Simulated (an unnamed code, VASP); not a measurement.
# TaSe2: VASP beside the unnamed code

Aim: how closely do two programs agree when they are given the same cell, functional and k mesh? Of the first pair: The structure shown is the start of the unnamed-code relaxation below; VASP solves that cell, so the two are compared at the walk's first step.

Program: the unnamed code. Level of theory: plane waves, with VASP 6.6.1 beside it; PBE. Results are calculated unless marked as measured.

## Step 1: The structure

The cell holds 3 atoms: 1 Ta and 2 Se. Its edges and angles: a = 3.575 Å, b = 3.575 Å, c = 30.444 Å, α = 90.0°, β = 90.0°, γ = 60.0°. Vacuum lies along c. The height across the vacuum is the one that the program set for its solve, not the one typed.

Structure file:

```cif
data_structure
_symmetry_space_group_name_H-M 'P 1'
_symmetry_Int_Tables_number 1
_cell_length_a 3.5748
_cell_length_b 3.5748
_cell_length_c 30.4436
_cell_angle_alpha 90.000
_cell_angle_beta 90.000
_cell_angle_gamma 60.000
_cell_volume 336.92
loop_
_atom_site_label
_atom_site_type_symbol
_atom_site_fract_x
_atom_site_fract_y
_atom_site_fract_z
_atom_site_occupancy
Ta1 Ta 0.66667 0.66667 0.31375 1
Se2 Se 0.00000 0.00000 0.36827 1
Se3 Se 0.00000 0.00000 0.25916 1
```

## Step 2: unnamed code: relaxation, PBE

The unnamed code runs on its default PAW (the set named soft_2) files.

The two programs are compared at the cell with which this relaxation starts, whose forces are those of its first step.

input.yaml reads:

```yaml
crystal:
  lattice:
    - [3.57477314, 0.0, 0.0]
    - [1.78738658, 3.09584435, 0.0]
    - [0.0, 0.0, 19.10141279]
  atoms:
    - { symbol: Ta, position: [0.66666667, 0.66666667, 0.50004597] }
    - { symbol: Se, position: [0.0, 0.0, 0.58695106] }
    - { symbol: Se, position: [0.0, 0.0, 0.41304894] }
  periodic: [true, true, false]
kpoints:
  mp_grid: { grid: [9, 9, 1] }
scf:
  occupations: { method: fermi_dirac, width: 0.05 }
hamiltonian:
  xc: pbe
  pseudopotentials: { kind: paw }
output:
  forces: true
  stress: true
relax:
  f_tol: 0.02
  max_steps: 50
  cell: {}
```

Command:

```sh
dft run input.yaml --threads 4 --pin off --max-ram 8192MiB --backend cpu --events-out ev --progress --plain --runs-dir out
```

Numbers of over 12 decimals in the logs are rounded to 6 here.

Log:

```text
Warning: crystal.periodic: the lattice vector that does not repeat stood 0.000° off the slab's normal, 19.101 Å along it as the deck builds it. The run solves the slab on a vector along the normal, 30.444 Å long, with every atom where it was (on the deck's vector they left 15.78 Å outside them, and the widest stretch free of ions among them is 1.66 Å). A fractional position that the run reports is one of the run's ce [...]
crystal.periodic: the lattice vector that does not repeat stood 0.000° off the slab's normal, 19.101 Å along it as the deck builds it. The run solves the slab on a vector along the normal, 30.444 Å long, with every atom where it was (on the deck's vector they left 15.78 Å outside them, and the widest stretch free of ions among them is 1.66 Å). A fractional position that the run reports is one of the run's cell, which [...]
Engine: dft, x86_64-unknown-linux-gnu
Pseudopotentials: kind: paw
Pseudopotential: Ta, paw, valence charge 13, recommended cutoff 420 eV (normal), Ta.paw
Pseudopotential: Se, paw, valence charge 16, recommended cutoff 420 eV (normal), Se.paw
Functional definition: PBE
  parameter kappa = 0.804
  parameter beta = 0.066725
  exchange = pbe_x(kappa = kappa, mu = beta*pi^2/3)
  correlation = pbe_c(beta = beta)
Crystal: 3 atoms, lattice volume = 336.917 Å³
Basis set: ecut = 420 eV, 6467 PW (Γ), exchange–correlation on 48×48×432 points (8 copies of the dense FFT grid, shifted against one another)
Bands: 27, of which v1, the nominal top of the filled ones, is band 23 counted from 1 (22 counted from 0)
Symmetry: 6 space group operations
Space group: P3m1 (ITA 156), of the structure as read, at distance tolerance 7.0e-5 Å
k-points: 12 of 81 (time reversal used)
Non-local potential: Ta, projectors of the file, l = 0: 3, l = 1: 2, l = 2: 2, l = 3: 1
Non-local potential: Se, projectors of the file, l = 0: 2, l = 1: 2, l = 2: 3, l = 3: 1
PAW form: soft (Blöchl's): semilocal exchange-correlation on the pseudo side does not see the compensation charge
PAW one-centre angular grid: Ta, 590 points (default); XC on 64 Gauss nodes
PAW one-centre angular grid: Se, 590 points (default); XC on 64 Gauss nodes
Initial density: superposition of atomic densities (neutral atoms: chi_scale 0, normalization atom), corrected by the library's trained network
Initial wavefunctions: pseudopotential atomic-orbital guess
Functional: x = pbe(κ = 0.804, μ = 0.219515), c = pbe(β = 0.066725)
SCF iter   1: F=—  HF=-20872.789100 eV  |F-HF|=—  |Δ(HF+E_count)|=         —  Δρ=1.84e-3  dr2=2.74e-2  ethr=1.77e-3  ⟨swp⟩=12.2  Hψ=1961  notcnv=0
preconditioner: auto → LDOS  [metal: Δε(μ)=0.144 eV  Ē_g=7.925 eV  σ=0.050 eV  W_gap=0.47  n_scr=18 (ndim 8)  ℏωp=8.3 eV  f_vac=0.770  D(μ)=2.81/eV (n_scr^D=10)  β→1.0]
SCF iter   2: F=—  HF=-20872.796697 eV  |F-HF|=—  |Δ(HF+E_count)|=   7.60e-3  Δρ=8.20e-4  dr2=5.56e-3  ethr=6.09e-5  ⟨swp⟩=3.2  Hψ=796  notcnv=0
[...]
SCF 2 converged in 7 iterations: F = -20872.859244 eV  dr2 = 2.49e-7
  greatest PAW one-centre occupation: 1.000 electrons in one spin orbital (limit 2), on the Se atom at site 2 (counted from 0), in its partial waves of l = 2
relax step   2: F+E_penalty+E_count = -20872.85924404 eV  Δ(F+E_penalty+E_count) = -6.291e-2 eV  max|allowed force component| = 2.124e-1 eV/Å  Δτ_max = 0.0115 Å  P = +1.659 N/m  Ω = 312.108 Å³  energy of the carried Pulay correction = +7.663e-4 eV  fix = [c, alpha, beta]  reactions: c +0.000 N/m  (7 SCF iters, dr2 threshold 3.00e-7 eV, accepted)
[...]
relax step   3: F+E_penalty+E_count = -20872.86876072 eV  Δ(F+E_penalty+E_count) = -9.517e-3 eV  max|allowed force component| = 1.190e-1 eV/Å  Δτ_max = 0.0103 Å  P = -0.198 N/m  Ω = 318.208 Å³  energy of the carried Pulay correction = +5.725e-4 eV  fix = [c, alpha, beta]  reactions: c -0.000 N/m  (6 SCF iters, dr2 threshold 3.00e-7 eV, accepted)
[...]
relax step   4: F+E_penalty+E_count = -20872.86933672 eV  Δ(F+E_penalty+E_count) = -5.760e-4 eV  max|allowed force component| = 4.971e-2 eV/Å  Δτ_max = 0.0124 Å  P = -0.086 N/m  Ω = 319.017 Å³  energy of the carried Pulay correction = +5.471e-4 eV  fix = [c, alpha, beta]  reactions: c -0.000 N/m  (5 SCF iters, dr2 threshold 3.00e-7 eV, accepted)
[...]
relax step   5: F+E_penalty+E_count = -20872.86965982 eV  Δ(F+E_penalty+E_count) = -3.231e-4 eV  max|allowed force component| = 2.062e-3 eV/Å  Δτ_max = 0.0044 Å  P = -0.008 N/m  Ω = 318.253 Å³  energy of the carried Pulay correction = +5.711e-4 eV  fix = [c, alpha, beta]  reactions: c -0.000 N/m  (4 SCF iters, dr2 threshold 1.54e-7 eV, accepted)
[...]
relax step   6: F+E_penalty+E_count = -20872.86918677 eV  Δ(F+E_penalty+E_count) = +4.730e-4 eV  max|allowed force component| = 2.183e-3 eV/Å  Δτ_max = 0.0000 Å  P = -0.013 N/m  Ω = 318.253 Å³  fix = [c, alpha, beta]  reactions: c -0.000 N/m  stress off target by 1.25e-2 N/m on what of the cell is left free  SCF on the basis re-selected at this cell (its energy is not comparable with the rows above)  (6 SCF iters)
basis re-selected at this cell: Δ(F+E_penalty+E_count) = +4.730e-4 eV, ΔP = -0.005 N/m vs the last step (what re-selecting the basis moved, of the pressure what is left beyond the Pulay correction that the steps carried, after the strain that the cell walked since its last selection, with what the two solves' SCF thresholds leave and, on support functions, any second-order correction that the steps lacked; it is no m [...]
SCF converged after 6 iterations
Free energy (F): -20872.869187 eV
Harris-Foulkes:  -20872.869187 eV  (|F-HF|=8.08e-10)
Internal energy: -20872.846434 eV  (E = F + TS)
E sigma→0 (E₀):  -20872.857810 eV
Entropy (-TS):   -0.022753 eV (-7.584 meV/atom)
Fermi energy:    -5.381193 eV
--- Per-component energies (eV) ---
  E_band       = -1614.169778
  E_kinetic    = 602.547591
  E_local      = -108672.274852  (includes V_loc(G=0)·N_el)
  E_nonlocal   = -1177.537493
  E_hartree    = 53854.225592
  E_xc         = -427.038946
  E_vxc        = -400.582521  (∫ρ·V_xc dr)
  E_paw        = -12218.933707  (= ΣΔE_a)
  E_vpaw       = 325.227012  (= ΣTr[D̂ρ^β])
  E_aug_tail   = -0.001008  (compensation charges beyond the density's cutoff)
  E_ewald      = 47166.166390
  E_smearing   = -0.022753  (= −TS)
  E_closure    = -0.000000  (closes the sum)
  Σ components = -20872.869187   (vs F -20872.869187, Δ=0.00e0)
--- Forces (eV/Å), atoms counted from 1 ---
  atom   1  Ta     0.00000000     0.00000000    -0.00011994
  atom   2  Se     0.00000000     0.00000000     0.00218284
  atom   3  Se     0.00000000     0.00000000    -0.00206320
  max |Σ_I F_I| component: 2.99e-7 eV/Å
--- 2D stress c σ (N/m, compression-positive) ---
       -0.012549       0.000000      -0.000000
        0.000000      -0.012549       0.000000
       -0.000000       0.000000      -0.000000
  P = ½ c Tr σ = -0.0125 N/m
--- Relaxed structure (5 steps of the walk, 5 accepted, 1 SCFs on fresh bases) ---
  F+E_penalty+E_count = -20872.86918677 eV   max|allowed force component| = 2.183e-3 eV/Å   (the final SCF, on the basis selected at the relaxed cell)
  cell:  # Å, volume = 318.2528 Å³
    - [3.474347, -5.6113070935623635e-9, 0]
    - [1.737173, 3.008873, 0]
    - [0, 0, 30.443552]
  atoms:
    - { symbol: Ta, position: [0.666667, 0.666667, 0.313728] }
    - { symbol: Se, position: [-4.934324549294137e-17, -4.9343245492941374e-17, 0.368702] }
    - { symbol: Se, position: [-4.934324549294137e-17, -4.9343245492941374e-17, 0.258754] }
```

The job ended after 11 s (4 threads of AMD EPYC 7B13 (Zen 3), shared host; peak memory 0.69 GiB).

In the SCF lines HF is the Harris–Foulkes energy and dr2 the Hartree energy of the density residual, in eV; the loop may stop once dr2 is under the threshold and the program's other checks hold. Hψ counts applications of the Hamiltonian.

## Step 3: VASP: single point, PBE, start cell, pair 1

The same cell, functional, mesh and smearing now go to VASP, with its own data sets.

Lines of VASP's logs that name or quote its potential files are left out.

INCAR reads:

```
SYSTEM = TaSe2
PREC = Accurate
ENCUT = 400
EDIFF = 1E-06
NELM = 120
ISMEAR = -1
SIGMA = 0.05
LREAL = .FALSE.
ALGO = Normal
GGA = PE
NBANDS = 17
LASPH = .TRUE.
LORBIT = 11
LWAVE = .FALSE.
LCHARG = .FALSE.
ISIF = 2
LDIPOL = .TRUE.
IDIPOL = 3
DIPOL = 0.5 0.5 0.314
LVHAR = .TRUE.
GGA_COMPAT = .FALSE.
NELMDL = -8
```

POSCAR reads:

```
TaSe2
1.0
    3.5747730000      0.0000000000      0.0000000000
    1.7873870000      3.0958440000      0.0000000000
    0.0000000000      0.0000000000     30.4435520000
Ta Se
1 2
Direct
    0.6666665734      0.6666666667      0.3137473577
    0.0000000000      0.0000000000      0.3682748321
    0.0000000000      0.0000000000      0.2591622029
```

KPOINTS reads:

```
Automatic mesh
0
Gamma
9 9 1
0 0 0
```

PAW data sets: Ta_pv and Se (PBE family, release 64).

Command:

```sh
mpirun -np 1 vasp_std
```

Log:

```text
[banner, memory and clock lines left out]
running    1 mpi-ranks, on    1 nodes
 distrk:  each k-point on    1 cores,    1 groups
 distr:  one band on    1 cores,    1 groups

 POSCAR found type information on POSCAR TaSe
 POSCAR found :  2 types and       3 ions
 LDA part: xc-table for (Slater+PW92), standard interpolation
 POSCAR, INCAR and KPOINTS ok, starting setup
 FFT: planning ... GRIDC
 FFT: planning ... GRID_SOFT
 FFT: planning ... GRID
 WAVECAR not read
 entering main loop
       N       E                     dE             d eps       ncg     rms          rms(c)
DAV:   1     0.120004154444E+03    0.12000E+03   -0.87031E+03   512   0.771E+02
DAV:   2    -0.830156116202E+01   -0.12831E+03   -0.12605E+03   551   0.172E+02
DAV:   3    -0.223941696689E+02   -0.14093E+02   -0.14053E+02   605   0.572E+01
DAV:   4    -0.225882553012E+02   -0.19409E+00   -0.19346E+00   557   0.809E+00
DAV:   5    -0.225919725199E+02   -0.37172E-02   -0.37118E-02   574   0.101E+00
DAV:   6    -0.225920737704E+02   -0.10125E-03   -0.10121E-03   550   0.161E-01
DAV:   7    -0.225920777617E+02   -0.39913E-05   -0.39906E-05   572   0.289E-02
DAV:   8    -0.225920779335E+02   -0.17178E-06   -0.17177E-06   524   0.535E-03    0.133E+01
DAV:   9    -0.213394297491E+02    0.12526E+01   -0.73145E+00   453   0.146E+01    0.584E+00
DAV:  10    -0.212325229480E+02    0.10691E+00   -0.12516E+00   444   0.543E+00    0.257E+00
DAV:  11    -0.211968783018E+02    0.35645E-01   -0.21312E-01   508   0.276E+00    0.381E-01
DAV:  12    -0.211952966644E+02    0.15816E-02   -0.79052E-03   541   0.605E-01    0.168E-01
DAV:  13    -0.211946116748E+02    0.68499E-03   -0.23338E-03   557   0.294E-01    0.589E-02
DAV:  14    -0.211944676378E+02    0.14404E-03   -0.24750E-04   533   0.926E-02    0.488E-02
[...]
DAV:  19    -0.211947347239E+02   -0.73529E-04   -0.24899E-06   450   0.593E-03    0.258E-03
DAV:  20    -0.211947637032E+02   -0.28979E-04   -0.12474E-06   444   0.309E-03    0.235E-03
DAV:  21    -0.211947877153E+02   -0.24012E-04   -0.12068E-06   433   0.349E-03    0.249E-03
DAV:  22    -0.211947897152E+02   -0.20000E-05   -0.51335E-08   340   0.117E-03    0.129E-03
DAV:  23    -0.211947952859E+02   -0.55706E-05   -0.17163E-07   329   0.113E-03    0.242E-04
DAV:  24    -0.211947981775E+02   -0.28916E-05   -0.92862E-08   374   0.698E-04    0.559E-04
DAV:  25    -0.211947993448E+02   -0.11673E-05   -0.20825E-08   288   0.361E-04    0.296E-04
DAV:  26    -0.211947998978E+02   -0.55302E-06   -0.64908E-09   237   0.314E-04
   1 F= -.21194800E+02 E0= -.21183596E+02  d E =-.224074E-01
```

(Continued in part 2 of 2.)

[Lines on the potential files, build, host, timing and source positions are cut from VASP's logs without a mark.]

[Logs are printed without paths, hosts, clocks, repeated set-up lines and the standing remarks that a program may print on its own settings, such as how far it seeks lower states.]

[Hosts, paths, dates, database ids (printed as entryN), source tags and the programs' standing remarks are cut or masked in the printed files.]

[VASP runs that did not converge can be left out without a line of their own.]
